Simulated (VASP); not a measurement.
# K4Rh4O11 (a cell with a defect) in VASP: single point with PBEsol

Aim: the single point of K4Rh4O11 (a cell with a defect) with PBEsol.

All numbers are computed with VASP 6.6.1; they aren't measurements. Logs are shortened: lines on timing, memory, paths and dates and some standing lists are left out, and cuts for length are marked.

### 1 The cell of the first run

The cell holds a defect, 19 atoms: a = 7.983 Å, b = 7.983 Å, c = 3.992 Å, α = 90.00°, β = 90.00°, γ = 90.00°.

### 2 Single point, PBEsol

Input file INCAR:

```
SYSTEM = K4Rh4O11
ALGO = Normal ; EDIFF = 1E-6
ENCUT = 520 ; GGA = PS
GGA_COMPAT = .False. ; ISIF = 2
ISMEAR = 1 ; LASPH = .True.
LCHARG = .False. ; LREAL = .False.
LWAVE = .False. ; NBANDS = 96
NELM = 120 ; PREC = Accurate
SIGMA = 0.1
```

Input file KPOINTS:

```
k-points
0
Gamma
  2 2 3
  0 0 0
```

Input file POSCAR:

```
K4Rh4O11
1.0
    7.9831540000      0.0000000000      0.0000000000
    0.0000000000      7.9831540000      0.0000000000
    0.0000000000      0.0000000000      3.9915770000
K Rh O
4 4 11
Direct
    0.0000000000     -0.0133450693      0.0000000000
    0.0000000000      0.5133450693      0.0000000000
    0.5000000000     -0.0100239394      0.0000000000
    0.5000000000      0.5100239394      0.0000000000
    0.2639916091      0.2500000000      0.5000000000
    0.2483086247      0.7500000000      0.5000000000
    0.7360083909      0.2500000000      0.5000000000
    0.7516913753      0.7500000000      0.5000000000
    0.2103136558      0.2500000000      0.0000000000
    0.2391243296      0.0069999309      0.5000000000
    0.2514148697      0.7500000000      0.0000000000
    0.2391243296      0.4930000691      0.5000000000
    0.0000000000      0.7500000000      0.5000000000
    0.7896863442      0.2500000000      0.0000000000
    0.7608756704      0.0069999309      0.5000000000
    0.5000000000      0.2500000000      0.5000000000
    0.7485851303      0.7500000000      0.0000000000
    0.7608756704      0.4930000691      0.5000000000
    0.5000000000      0.7500000000      0.5000000000
```

Potentials or basis: VASP PAW PBE potentials, release 64 (K_sv, Rh_pv, O).

The run is started by

```
> cat potpaw_PBE.64/K_sv/POTCAR potpaw_PBE.64/Rh_pv/POTCAR potpaw_PBE.64/O/POTCAR > POTCAR
> mpirun -np 1 vasp_std > vasp.out
```

OUTCAR:

```text
SYSTEM = K4Rh4O11
   EDIFF = 1E-6
   ENCUT = 520
   GGA = PS
   ISIF = 2
   ISMEAR = 1
   LASPH = .True.
   LREAL = .False.
   NELM = 120
   PREC = Accurate

 ion  position               nearest neighbor table
   1  0.000  0.987  0.000-   9 2.69  14 2.69  13 2.75  13 2.75  17 2.76  11 2.76  10 2.77  10 2.77
                            15 2.77  15 2.77   8 3.39   8 3.39   6 3.39   6 3.39   7 3.58   5 3.58
   2  0.000  0.513  0.000-   9 2.69  14 2.69  13 2.75  13 2.75  17 2.76  11 2.76  18 2.77  12 2.77
                            12 2.77  18 2.77   8 3.39   8 3.39   6 3.39   6 3.39   7 3.58   5 3.58
   3  0.500  0.990  0.000-  11 2.76  17 2.76  19 2.77  19 2.77  16 2.88  16 2.88  10 2.89  15 2.89
                            15 2.89  10 2.89   6 3.42   8 3.42   6 3.42   8 3.42   5 3.44   7 3.44
   4  0.500  0.510  0.000-  11 2.76  17 2.76  19 2.77  19 2.77  16 2.88  16 2.88  12 2.89  18 2.89
                            18 2.89  12 2.89   6 3.42   8 3.42   6 3.42   8 3.42   5 3.44   7 3.44
   5  0.264  0.250  0.500-  16 1.88  12 1.95  10 1.95   9 2.04   9 2.04   4 3.44   3 3.44   4 3.44
                             3 3.44   2 3.58   1 3.58   2 3.58   1 3.58
   6  0.248  0.750  0.500-  13 1.98  11 2.00  11 2.00  19 2.01  12 2.05  10 2.05   1 3.39   1 3.39
                             2 3.39   2 3.39   3 3.42   3 3.42   4 3.42   4 3.42
   7  0.736  0.250  0.500-  16 1.88  15 1.95  18 1.95  14 2.04  14 2.04   4 3.44   3 3.44   4 3.44
                             3 3.44   2 3.58   1 3.58   2 3.58   1 3.58
   8  0.752  0.750  0.500-  13 1.98  17 2.00  17 2.00  19 2.01  15 2.05  18 2.05   1 3.39   1 3.39
                             2 3.39   2 3.39   3 3.42   3 3.42   4 3.42   4 3.42
   9  0.210  0.250  0.000-   5 2.04   5 2.04   1 2.69   2 2.69
  10  0.239  0.007  0.500-   5 1.95   6 2.05   1 2.77   1 2.77   3 2.89   3 2.89
  11  0.251  0.750  0.000-   6 2.00   6 2.00   1 2.76   2 2.76   3 2.76   4 2.76
  12  0.239  0.493  0.500-   5 1.95   6 2.05   2 2.77   2 2.77   4 2.89   4 2.89
  13  0.000  0.750  0.500-   6 1.98   8 1.98   1 2.75   2 2.75   1 2.75   2 2.75
  14  0.790  0.250  0.000-   7 2.04   7 2.04   1 2.69   2 2.69
  15  0.761  0.007  0.500-   7 1.95   8 2.05   1 2.77   1 2.77   3 2.89   3 2.89
  16  0.500  0.250  0.500-   5 1.88   7 1.88   3 2.88   4 2.88   3 2.88   4 2.88
  17  0.749  0.750  0.000-   8 2.00   8 2.00   1 2.76   2 2.76   3 2.76   4 2.76
  18  0.761  0.493  0.500-   7 1.95   8 2.05   2 2.77   2 2.77   4 2.89   4 2.89
  19  0.500  0.750  0.500-   6 2.01   8 2.01   3 2.77   4 2.77   3 2.77   4 2.77

  LATTYP: Found a simple tetragonal cell.
 ALAT       =     7.9831540000
 C/A-ratio  =     0.5000000000

  Lattice vectors:

 A1 = (   7.9831540000,   0.0000000000,   0.0000000000)
 A2 = (   0.0000000000,   7.9831540000,   0.0000000000)
 A3 = (   0.0000000000,   0.0000000000,   3.9915770000)

Analysis of symmetry for initial positions (statically):
=====================================================================
 Subroutine PRICEL returns:
 Original cell was already a primitive cell.

[... 155 lines left out ...]
   ISMEAR =     1;   SIGMA  =   0.10  broadening in eV -4-tet -1-fermi 0-gaus
   EFERMI_NEDOS =   21; number of points for ismear=-14 and -15
   IALGO  =     38    algorithm
   IMIX   =      4    mixing-type and parameters
     AMIX     =   0.40;   BMIX     =  1.00
     AMIX_MAG =   1.60;   BMIX_MAG =  1.00
  volume/ion in A,a.u.               =      13.39        90.35
  Fermi-wavevector in a.u.,A,eV,Ry     =   1.408473  2.661629 26.991203  1.983797
  Thomas-Fermi vector in A             =   2.530628
   LORBIT       =      0    0 simple, 1 ext, 2 COOP (PROOUT), +10 PAW based schemes
   GGA     = PS    functional components
   LHFCALC =     F    Hartree Fock is set to
   AEXX    =    0.0000 exact exchange contribution
   IVDW    =     0    specifies the selected vdW correction
   LEPSILON=     F    determine dielectric tensor
   LRPA    =     F    only Hartree local field effects (RPA)
 non-spin polarized calculation
 Methfessel and Paxton  Order N= 1 SIGMA  =   0.10
  energy-cutoff  :      520.00
  volume of cell :      254.39
 maximum number of plane-waves:      6894
 NGX is ok and might be reduce to    60
   NGX = 29   NGY = 29   NGZ = 15

 number of electron     161.9999935 magnetization

 Free energy of the ion-electron system (eV)
  ---------------------------------------------------
  ext. energy  EPLUGINS =         0.00000000
  ---------------------------------------------------
  free energy    TOTEN  =      -110.13532951 eV

  energy without entropy =     -110.09731506  energy(sigma->0) =     -110.12265803

 E-fermi :   2.8940     XC(G=0): -10.8671

 val. band max:        2.8869047712   @ k =   0.5000   0.5000   0.0000
 cond. band min:       2.8951762014   @ k =   0.5000   0.0000   0.3333
 fundamental gap:      0.0082714303
 Fermi energy:         2.8940304834

 k-point     1 :       0.0000    0.0000    0.0000
  band No.  band energies     occupation
      1     -45.0122      2.00000
      2     -45.0043      2.00000
      3     -44.9796      2.00000
      4     -44.9792      2.00000
      5     -44.9222      2.00000
      6     -44.9216      2.00000
[... 757 lines left out ...]
     92       6.1872      0.00000
     93       9.0754      0.00000
 [bands above 93 left out]

------------------------ aborting loop because EDIFF is reached ----------------------------------------

  FORCE on cell =-STRESS in cart. coord.  units (eV):
  Direction    XX          YY          ZZ          XY          YZ          ZX
  --------------------------------------------------------------------------------------
  -------------------------------------------------------------------------------------
  Total       -5.9166021    -17.6266919    -13.2502934      0.0000000      0.0000000      0.0000000
  in kB      -37.2639958   -111.0165866    -83.4531151      0.0000000      0.0000000      0.0000000
  external PRESSURE =     -77.2445658 kB  Pullay stress =       0.0000000 kB

 VOLUME and BASIS-vectors are now :
 -----------------------------------------------------------------------------
  energy-cutoff  :      520.00
  volume of cell :      254.39
      direct lattice vectors                 reciprocal lattice vectors
     7.983154000  0.000000000  0.000000000     0.125263774  0.000000000  0.000000000
     0.000000000  7.983154000  0.000000000     0.000000000  0.125263774  0.000000000
     0.000000000  0.000000000  3.991577000     0.000000000  0.000000000  0.250527548

 POSITION                                       TOTAL-FORCE (eV/Angst)
 -----------------------------------------------------------------------------------
      0.00000      7.87662      0.00000        -0.000000      0.007178      0.000000
      0.00000      4.09811      0.00000        -0.000000     -0.007178      0.000000
      3.99158      7.90313      0.00000        -0.000000      0.011437      0.000000
      3.99158      4.07160      0.00000        -0.000000     -0.011437      0.000000
      2.10749      1.99579      1.99579        -0.039760      0.000000      0.000000
      1.98229      5.98737      1.99579        -0.019112      0.000000      0.000000
[... 11 lines left out ...]
      6.07419      3.93570      1.99579         0.001207      0.003170      0.000000
      3.99158      5.98737      1.99579        -0.000000      0.000000      0.000000
 -----------------------------------------------------------------------------------
    total drift:                                0.000000     -0.000000     -0.000000

  FREE ENERGIE OF THE ION-ELECTRON SYSTEM (eV)
  ---------------------------------------------------
  free  energy   TOTEN  =      -110.1353295105 eV

  energy  without entropy=     -110.0973150640  energy(sigma->0) =     -110.12265803
```

OSZICAR:

```text
N       E                     dE             d eps       ncg     rms          rms(c)
DAV:   1     0.172740962663E+04    0.17274E+04   -0.92430E+04  1600   0.173E+03
DAV:   2     0.152740059441E+02   -0.17121E+04   -0.16374E+04  1688   0.504E+02
DAV:   3    -0.138939195822E+03   -0.15421E+03   -0.14998E+03  1984   0.145E+02
[... 16 lines left out ...]
DAV:  20    -0.110135386820E+03   -0.43688E-04   -0.40782E-04  1728   0.839E-02    0.196E-01
DAV:  21    -0.110135324977E+03    0.61843E-04   -0.79768E-05  2040   0.440E-02    0.556E-02
DAV:  22    -0.110135327904E+03   -0.29267E-05   -0.25633E-05  1696   0.216E-02    0.245E-02
DAV:  23    -0.110135330389E+03   -0.24854E-05   -0.12414E-05  1760   0.159E-02    0.184E-02
DAV:  24    -0.110135329511E+03    0.87882E-06   -0.34852E-06  1304   0.916E-03
   1 F= -.11013533E+03 E0= -.11012266E+03  d E =-.380144E-01
```

stdout:

```text
POSCAR found type information on POSCAR K RhO
 POSCAR found :  3 types and      19 ions
 scaLAPACK will be used
 -----------------------------------------------------------------------------
|                                                                             |
|                                                                             |
|     You have a (more or less) 'large supercell' and for larger cells it     |
|     might be more efficient to use real-space projection operators.         |
|     Therefore, try LREAL= Auto in the INCAR file.                           |
|     Mind: For very accurate calculation, you might also keep the            |
|     reciprocal projection scheme (i.e. LREAL=.FALSE.).                      |
|                                                                             |
 -----------------------------------------------------------------------------

 -----------------------------------------------------------------------------
|                                                                             |
|                                                                             |
|     You enforced a specific xc type in the INCAR file but a different       |
|     I HOPE YOU KNOW WHAT YOU ARE DOING!                                     |
|                                                                             |
 -----------------------------------------------------------------------------

 LDA part: xc-table for (Slater+PW92), standard interpolation
 POSCAR, INCAR and KPOINTS ok, starting setup
 FFT: planning ... GRIDC
 FFT: planning ... GRID_SOFT
 FFT: planning ... GRID
 WAVECAR not read
 entering main loop
```

Run time: 5.7 min. Hardware: 1 thread of Intel Xeon Platinum 8488C (Sapphire Rapids), shared host; peak memory 0.4 GiB.

Results:

```
Free energy            : -110.1353 eV
Pressure               : -7.7 GPa
Largest force          : 0.040 eV/Å
Band gap on the k mesh : zero (bands 81 and 82 overlap by 0.40 eV)
```

Forces in eV/Å, atoms in the order of the input:
```
K    0.000  0.007  0.000
K    0.000 -0.007  0.000
K    0.000  0.011  0.000
K    0.000 -0.011  0.000
Rh  -0.040  0.000  0.000
Rh  -0.019  0.000  0.000
Rh   0.040  0.000  0.000
Rh   0.019  0.000  0.000
O    0.035  0.000  0.000
O   -0.001 -0.003  0.000
O    0.022  0.000  0.000
O   -0.001  0.003  0.000
O    0.000  0.000  0.000
O   -0.035  0.000  0.000
O    0.001 -0.003  0.000
O    0.000  0.000  0.000
O   -0.022  0.000  0.000
O    0.001  0.003  0.000
O    0.000  0.000  0.000
```

Stress tensor (GPa, compression positive):
```
 -3.73   0.00   0.00
  0.00 -11.10   0.00
  0.00   0.00  -8.35
```

Caveat: the k points lie up to 0.52 Å⁻¹ apart; the PAW data sets were made with another functional, which shifts forces and pressure a little.
